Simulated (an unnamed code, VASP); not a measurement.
## Cross-check of TiMn3P between VASP and the unnamed code

One calculation is typed for both programs; each brings its own data sets. How far apart do they land? The two relaxations start from unlike cells of this crystal (the structure described is the unnamed code's start), so only their ends are compared.

Main program and level: unnamed code; plane waves, with VASP 6.6.1 beside it; revPBE.

The structure was built from a prototype and need not be the compound's stable phase.

### 1. The starting structure

It takes space group Pm-3m (No. 221, cubic). The conventional cell has a = 4.392 Å, b = 4.392 Å, c = 4.392 Å, α = 90.00°, β = 90.00°, γ = 90.00°. Mn has 2 P at 2.20 Å and 4 Ti at 3.11 Å and 8 Mn at 3.11 Å nearest. Nearest to Ti lie 12 Mn at 3.11 Å. P has 6 Mn at 2.20 Å nearest. As first built, before any earlier steps moved the atoms or strained the cell (in the runner's words): all N replaced by P and Sn replaced by Ti in the Pm-3m structure of Mn3SnN. Farther neighbours are not listed.

### 2. The unnamed code: relaxation of cell and atoms, revPBE

The unnamed code runs on its default PAW (the set named soft_2) files.

The relaxed volume is the usual yardstick between codes: in a stiff, nearly cubic crystal its relative difference is about their pressure difference at one cell divided by the bulk modulus.

Input file input.yaml:

```yaml
crystal:
  lattice:
    - [4.39218182, 0.0, 0.0]
    - [0.0, 4.39218182, 0.0]
    - [0.0, 0.0, 4.39218182]
  atoms:
    - { symbol: Mn, position: [0.5, 0.5, 0.0], spin: 4.0 }
    - { symbol: Mn, position: [0.5, 0.0, 0.5], spin: 4.0 }
    - { symbol: Mn, position: [0.0, 0.5, 0.5], spin: 4.0 }
    - { symbol: Ti, position: [0.0, 0.0, 0.0], spin: 1.0 }
    - { symbol: P, position: [0.5, 0.5, 0.5] }
magnetization:
  spin_polarized: true
kpoints:
  mp_grid: { grid: [5, 5, 5] }
scf:
  occupations: { method: fermi_dirac, width: 0.05 }
hamiltonian:
  xc: revpbe
output:
  forces: true
  stress: true
  write_density: true
  write_potential: true
  elf: true
  volumetric_format: npy
relax:
  f_tol: 0.02
  max_steps: 50
  cell: {}
```

Command:

```sh
$ dft run input.yaml --threads 1 --pin off --max-ram 4096MiB --backend cpu --events-out ev --progress --plain --runs-dir out
```

Numbers of over 12 decimals in the logs are rounded to 6 here.

The log of the run:

```text
Engine: dft, aarch64-unknown-linux-gnu
Pseudopotentials: kind: paw
Pseudopotential: Mn, paw, valence charge 15, recommended cutoff 420 eV (normal), Mn.paw
Pseudopotential: Ti, paw, valence charge 12, recommended cutoff 420 eV (normal), Ti.paw
Pseudopotential: P, paw, valence charge 5, recommended cutoff 420 eV (normal), P.paw
Functional definition: revPBE
  parameter kappa = 1.245
  parameter beta = 0.066725
  exchange = pbe_x(kappa = kappa, mu = beta*pi^2/3)
  correlation = pbe_c(beta = beta)
Crystal: 5 atoms, lattice volume = 84.731 Å³
Basis set: ecut = 420 eV, 1647 PW (Γ), exchange–correlation on 60×60×60 points (8 copies of the dense FFT grid, shifted against one another)
Bands: 45, of which v1, the nominal top of the filled ones, is band 31 counted from 1 (30 counted from 0)
Symmetry: 48 space group operations
Space group: Pm-3m (ITA 221), of the structure as read, at distance tolerance 4.4e-5 Å
Magnetic group: BNS 221.92 (UNI 1594), of the structure as read, at distance tolerance 4.4e-5 Å
k-points: 10 of 125
Non-local potential: Mn, projectors of the file, l = 0: 3, l = 1: 2, l = 2: 3, l = 3: 1
Non-local potential: Ti, projectors of the file, l = 0: 3, l = 1: 2, l = 2: 3, l = 3: 1
Non-local potential: P, projectors of the file, l = 0: 2, l = 1: 2, l = 2: 2
PAW form: soft (Blöchl's): semilocal exchange-correlation on the pseudo side does not see the compensation charge
PAW frozen core: Mn, regenerated for the run's functional, and the local potential with it (the file was generated under x = pbe(κ = 0.804, μ = 0.219515), c = pbe(β = 0.066725))
PAW frozen core: Ti, regenerated for the run's functional, and the local potential with it (the file was generated under x = pbe(κ = 0.804, μ = 0.219515), c = pbe(β = 0.066725))
PAW frozen core: P, regenerated for the run's functional, and the local potential with it (the file was generated under x = pbe(κ = 0.804, μ = 0.219515), c = pbe(β = 0.066725))
PAW one-centre angular grid: Mn, 590 points (default); XC on 64 Gauss nodes
PAW one-centre angular grid: Ti, 590 points (default); XC on 64 Gauss nodes
PAW one-centre angular grid: P, 110 points (default); XC on 64 Gauss nodes
Initial density: superposition of atomic densities (chi_scale 0.1, normalization cell, long waves kept (reshape's long-wave potential 0.00 eV rms))
Starting moments: Σ|m| = 13 μB on 4 of 5 sites
Initial wavefunctions: pseudopotential atomic-orbital guess
Functional: x = revpbe(κ = 1.245, μ = 0.219515), c = pbe(β = 0.066725)
iter 1 solved again at ethr=2.27e-3 eV; its pass at ethr=3.10e-3 eV (dr2=1.41e0 eV) is discarded
SCF iter   1: F=—  HF=-14963.191769 eV  |F-HF|=—  |Δ(HF+E_count)|=         —  Δρ=3.32e-2 (↑3.32e-2 ↓2.91e-2)  dr2=1.43e0  dr2_m=5.76e-1  M=10.598 μB ∫|m|=11.045 μB  β_m=0.30  ethr=2.27e-3  ⟨swp⟩=1.1  Hψ=4493  notcnv=0
Mixer restart at iter 1: flushing history
preconditioner: auto → Kerker (q_TF=auto, 2.590 Å⁻¹)  [metal: Δε(μ)=0.041 eV  Ē_g=6.067 eV  σ=0.050 eV  W_gap=0.20  n_scr=26 (ndim 8)  ℏωp=22.1 eV  f_vac=0.000  D(μ)=7.81/eV (n_scr^D=92)]
spin=Collinear: Kerker preconditioning applied to the charge; magnetization (m = ρ↑ − ρ↓) channel mixes plain (no charge-response kernel on spin).
SCF iter   2: F=—  HF=-14964.009362 eV  |F-HF|=—  |Δ(HF+E_count)|=   8.18e-1  Δρ=2.71e-2 (↑2.66e-2 ↓2.71e-2)  dr2=9.88e-1  dr2_m=4.42e-1  M=10.191 μB ∫|m|=10.773 μB  β_m=0.51  ethr=2.27e-3  ⟨swp⟩=2.2  Hψ=1168  notcnv=0
SCF iter   3: F=—  HF=-14966.084719 eV  |F-HF|=—  |Δ(HF+E_count)|=    2.08e0  Δρ=2.00e-2 (↑2.00e-2 ↓1.58e-2)  dr2=9.63e-2  dr2_m=2.29e-1  M=8.830 μB ∫|m|=10.443 μB  β_m=0.75  ethr=1.59e-3  ⟨swp⟩=4.0  Hψ=1923  notcnv=0  defer=2
SCF iter   4: F=—  HF=-14966.833456 eV  |F-HF|=—  |Δ(HF+E_count)|=         —  Δρ=3.04e-2 (↑2.64e-2 ↓3.04e-2)  dr2=6.10e-2  dr2_m=6.05e-1  M=7.312 μB ∫|m|=11.254 μB  β_m=1.00  ethr=1.55e-4  ⟨swp⟩=3.1  Hψ=1957  notcnv=0  defer=56
Mixer restart at iter 4: flushing history
SCF iter   5: F=—  HF=-14966.734546 eV  |F-HF|=—  |Δ(HF+E_count)|=   9.89e-2  Δρ=1.19e-2 (↑1.19e-2 ↓1.11e-2)  dr2=3.29e-1  dr2_m=4.08e-2  M=6.938 μB ∫|m|=11.385 μB  β_m=0.75  ethr=8.06e-5  ⟨swp⟩=3.0  Hψ=1886  notcnv=0  defer=56
SCF iter   6: F=—  HF=-14966.758982 eV  |F-HF|=—  |Δ(HF+E_count)|=   2.44e-2  Δρ=1.16e-2 (↑1.16e-2 ↓2.93e-3)  dr2=8.99e-2  dr2_m=2.24e-2  M=7.156 μB ∫|m|=11.559 μB  β_m=0.62  ethr=8.06e-5  ⟨swp⟩=3.2  Hψ=1984  notcnv=0  defer=76
SCF iter   7: F=—  HF=-14966.731995 eV  |F-HF|=—  |Δ(HF+E_count)|=   2.70e-2  Δρ=1.94e-3 (↑1.94e-3 ↓1.66e-3)  dr2=1.49e-2  dr2_m=5.57e-4  M=7.032 μB ∫|m|=11.455 μB  β_m=0.65  ethr=8.06e-5  ⟨swp⟩=2.7  Hψ=1775  notcnv=0  defer=76
[...]
the starting moments were not kept: 1 of 4 ended reversed and 3 kept their direction, counting a site from 0.1 μB. The largest reversed, site 3 (counted from 0, in the order of the report's site_moments_mub), started with +1.0 μB and closes at -1.4e0 μB in its sphere.
SCF 5 converged in 8 iterations: F = -14966.794898 eV  dr2 = 1.93e-8
relax step   5: F+E_penalty+E_count = -14966.79489849 eV  Δ(F+E_penalty+E_count) = -4.659e-5 eV  max|allowed force component| = 1.403e-28 eV/Å  Δτ_max = 0.0000 Å  P = +0.000 GPa  Ω = 80.165 Å³  energy of the carried Pulay correction = +1.443e-3 eV  (8 SCF iters, dr2 threshold 1.96e-8 eV, accepted)
Initial wavefunctions: pseudopotential atomic-orbital guess (no wavefunctions were taken with the density)
[...]
SCF iter   1: F=—  HF=-14966.793381 eV  |F-HF|=—  |Δ(HF+E_count)|=         —  Δρ=7.69e-5 (↑7.69e-5 ↓7.52e-5)  dr2=1.00e-5  dr2_m=8.89e-7  M=6.663 μB ∫|m|=10.717 μB  β_m=0.65  ethr=1.35e-7  ⟨swp⟩=4.0  Hψ=6329  notcnv=0
SCF iter   2: F=—  HF=-14966.793382 eV  |F-HF|=—  |Δ(HF+E_count)|=   6.43e-7  Δρ=5.98e-5 (↑5.98e-5 ↓3.38e-5)  dr2=4.60e-6  dr2_m=3.41e-7  M=6.664 μB ∫|m|=10.718 μB  β_m=0.42  ethr=1.61e-8  ⟨swp⟩=2.0  Hψ=1188  notcnv=0
SCF iter   3: F=—  HF=-14966.793384 eV  |F-HF|=—  |Δ(HF+E_count)|=   2.72e-6  Δρ=2.62e-5 (↑2.62e-5 ↓1.99e-5)  dr2=3.92e-7  dr2_m=1.59e-7  M=6.663 μB ∫|m|=10.717 μB  β_m=0.45  ethr=7.42e-9  ⟨swp⟩=2.0  Hψ=1440  notcnv=0
SCF iter   4: F=—  HF=-14966.793386 eV  |F-HF|=—  |Δ(HF+E_count)|=   1.53e-6  Δρ=1.14e-5 (↑8.41e-6 ↓1.14e-5)  dr2=6.10e-8  dr2_m=4.29e-8  M=6.663 μB ∫|m|=10.717 μB  β_m=0.72  ethr=6.32e-10  ⟨swp⟩=1.9  Hψ=1061  notcnv=0
SCF iter   5: F=—  HF=-14966.793387 eV  |F-HF|=—  |Δ(HF+E_count)|=   1.60e-6  Δρ=8.57e-6 (↑6.33e-6 ↓8.57e-6)  dr2=1.09e-7  dr2_m=2.81e-8  M=6.663 μB ∫|m|=10.717 μB  β_m=0.72  ethr=9.84e-11  ⟨swp⟩=2.5  Hψ=1568  notcnv=0
SCF iter   6: F=—  HF=-14966.793388 eV  |F-HF|=—  |Δ(HF+E_count)|=   5.70e-7  Δρ=4.42e-6 (↑4.42e-6 ↓1.89e-6)  dr2=4.87e-9  dr2_m=6.63e-9  M=6.663 μB ∫|m|=10.717 μB  β_m=0.81  ethr=9.84e-11  ⟨swp⟩=2.9  Hψ=1610  notcnv=0
SCF iter   7: F=—  HF=-14966.793388 eV  |F-HF|=—  |Δ(HF+E_count)|=   3.34e-9  Δρ=1.67e-6 (↑1.67e-6 ↓7.40e-7)  dr2=3.04e-9  dr2_m=4.67e-10  M=6.663 μB ∫|m|=10.717 μB  β_m=0.91  ethr=7.85e-12  ⟨swp⟩=2.9  Hψ=1520  notcnv=0
SCF iter   8: F=—  HF=-14966.793388 eV  |F-HF|=—  |Δ(HF+E_count)|=   5.32e-9  Δρ=2.94e-7 (↑2.94e-7 ↓1.69e-7)  dr2=1.41e-10  dr2_m=2.06e-11  M=6.663 μB ∫|m|=10.717 μB  β_m=0.80  ethr=4.91e-12  ⟨swp⟩=2.5  Hψ=1583  notcnv=0
SCF iter   9: F=—  HF=-14966.793388 eV  |F-HF|=—  |Δ(HF+E_count)|=  8.91e-11  Δρ=1.25e-7 (↑1.18e-7 ↓1.25e-7)  dr2=1.56e-11  dr2_m=7.30e-12  M=6.663 μB ∫|m|=10.717 μB  β_m=0.83  ethr=1.00e-12  ⟨swp⟩=2.0  Hψ=1086  notcnv=0
SCF iter  10: F=-14966.793388 eV  HF=-14966.793388 eV  |F-HF|=1.09e-11  |Δ(HF+E_count)|=  3.64e-11  Δρ=5.60e-8 (↑4.00e-8 ↓5.60e-8)  dr2=6.57e-12  dr2_m=4.11e-13  M=6.663 μB ∫|m|=10.717 μB  ethr=1.00e-12  ⟨swp⟩=6.5  Hψ=4281  notcnv=0
the starting moments were not kept: 1 of 4 ended reversed and 3 kept their direction, counting a site from 0.1 μB. The largest reversed, site 3 (counted from 0, in the order of the report's site_moments_mub), started with +1.0 μB and closes at -1.4e0 μB in its sphere.
SCF 6 converged in 10 iterations: F = -14966.793388 eV  dr2 = 6.57e-12
  greatest PAW one-centre occupation: 1.001 electrons in one spin orbital (limit 2), on the Mn atom at site 0 (counted from 0), in its partial waves of l = 1
relax step   6: F+E_penalty+E_count = -14966.79338799 eV  Δ(F+E_penalty+E_count) = +1.511e-3 eV  max|allowed force component| = 1.323e-28 eV/Å  Δτ_max = 0.0000 Å  P = +0.007 GPa  Ω = 80.165 Å³  stress off target by 7.33e-3 GPa  SCF on the basis re-selected at this cell (its energy is not comparable with the rows above)  (10 SCF iters)
basis re-selected at this cell: Δ(F+E_penalty+E_count) = +1.511e-3 eV, ΔP = +0.007 GPa vs the last step (what re-selecting the basis moved, of the pressure what is left beyond the Pulay correction that the steps carried, after the strain that the cell walked since its last selection, with what the two solves' SCF thresholds leave and, on support functions, any second-order correction that the steps lacked; it is no m [...]
SCF converged after 10 iterations
Magnetization: 6.6629 μB (34.3315 up, 27.6685 down)
Absolute magnetization: 10.7168 μB (∫|ρ↑−ρ↓|, with the PAW one-centre terms)
Spin contamination: 1.3526 ħ² per cell (⟨S²⟩ above its minimum at these occupations)
Per-site moments (μB) at R_I (Å): [(2.625222, 0.889315), (2.625222, 0.889315), (2.625222, 0.889315), (-1.447287, 1.257682), (-0.093567, 0.889315)]
Free energy (F): -14966.793388 eV
Harris-Foulkes:  -14966.793388 eV  (|F-HF|=1.09e-11)
Internal energy: -14966.770082 eV  (E = F + TS)
E sigma→0 (E₀):  -14966.781735 eV
Entropy (-TS):   -0.023306 eV (-4.661 meV/atom)
Fermi energy:    12.619790 eV
--- Per-component energies (eV) ---
  E_band       = -958.448158
  E_kinetic    = 1258.428705
  E_local      = -7440.965913  (includes V_loc(G=0)·N_el)
  E_nonlocal   = 774.604301
  E_hartree    = 3076.090752
  E_xc         = -499.405699
  E_vxc        = -617.342206  (∫ρ·V_xc dr)
  E_paw        = -5540.365188  (= ΣΔE_a)
  E_vpaw       = -1085.354878  (= ΣTr[D̂ρ^β])
  E_aug_tail   = 0.000113  (compensation charges beyond the density's cutoff)
  E_ewald      = -6594.989332
  E_core_change = -0.167821  (= ΣΔE_core)
  E_smearing   = -0.023306  (= −TS)
  E_closure    = 0.000000  (closes the sum)
  Σ components = -14966.793388   (vs F -14966.793388, Δ=0.00e0)
--- Forces (eV/Å), atoms counted from 1 ---
  atom   1  Mn     0.00000000     0.00000000     0.00000000
  atom   2  Mn    -0.00000000     0.00000000     0.00000000
  atom   3  Mn     0.00000000    -0.00000000     0.00000000
  atom   4  Ti     0.00000000     0.00000000    -0.00000000
  atom   5  P     -0.00000000     0.00000000     0.00000000
  max |Σ_I F_I| component: 1.71e-28 eV/Å
--- Stress (GPa, compression-positive) ---
        0.007330       0.000000      -0.000000
        0.000000       0.007330      -0.000000
       -0.000000      -0.000000       0.007330
  P = ⅓ Tr σ = 0.0073 GPa (0.073 kbar)
--- Band table (eV; the first three rows and the last of 20) ---
  k-point 0 ↑: bands = [... 27 lower, 10.6381, 10.9583, 10.9583, 10.9583, 11.7248, 11.7776, 11.7776, 11.7776, ... 10 higher]
  k-point 1 ↑: bands = [... 27 lower, 10.8790, 11.0284, 11.0284, 11.0879, 11.6123, 11.7779, 12.0195, 12.0195, ... 10 higher]
  k-point 2 ↑: bands = [... 27 lower, 10.7337, 10.9026, 11.1302, 11.1302, 11.3331, 11.7782, 12.4562, 12.4562, ... 10 higher]
  k-point 9 ↓: bands = [... 27 lower, 12.8445, 12.8445, 13.1816, 13.1816, 13.3386, 14.1181, 14.1757, 14.1757, ... 10 higher]
--- Relaxed structure (5 steps of the walk, 5 accepted, 1 SCFs on fresh bases) ---
  F+E_penalty+E_count = -14966.79338799 eV   max|allowed force component| = 1.323e-28 eV/Å   (the final SCF, on the basis selected at the relaxed cell)
  cell:  # Å, volume = 80.1651 Å³
    - [4.311831, 0, 0]
    - [0, 4.311831, 0]
    - [0, 0, 4.311831]
  atoms:
    - { symbol: Mn, position: [0.500000, 0.500000, 0] }
    - { symbol: Mn, position: [0.500000, 0, 0.500000] }
    - { symbol: Mn, position: [0, 0.500000, 0.500000] }
    - { symbol: Ti, position: [0, 0, 0] }
    - { symbol: P, position: [0.500000, 0.500000, 0.500000] }
```

The job ended after 40 s (1 thread of Arm Neoverse V2, shared host; peak memory 0.41 GiB).

In the SCF lines HF is the Harris–Foulkes energy and dr2 the Hartree energy of the density residual, in eV; the loop may stop once dr2 is under the threshold and the program's other checks hold. Hψ counts applications of the Hamiltonian.

[end of part 1 of 2]

[Lines on the potential files, build, host, timing and source positions are cut from VASP's logs without a mark.]

[Logs are printed without paths, hosts, clocks, repeated set-up lines and the standing remarks that a program may print on its own settings, such as how far it seeks lower states.]

[Hosts, paths, dates, database ids (printed as entryN), source tags and the programs' standing remarks are cut or masked in the printed files.]

[VASP runs that did not converge can be left out without a line of their own.]
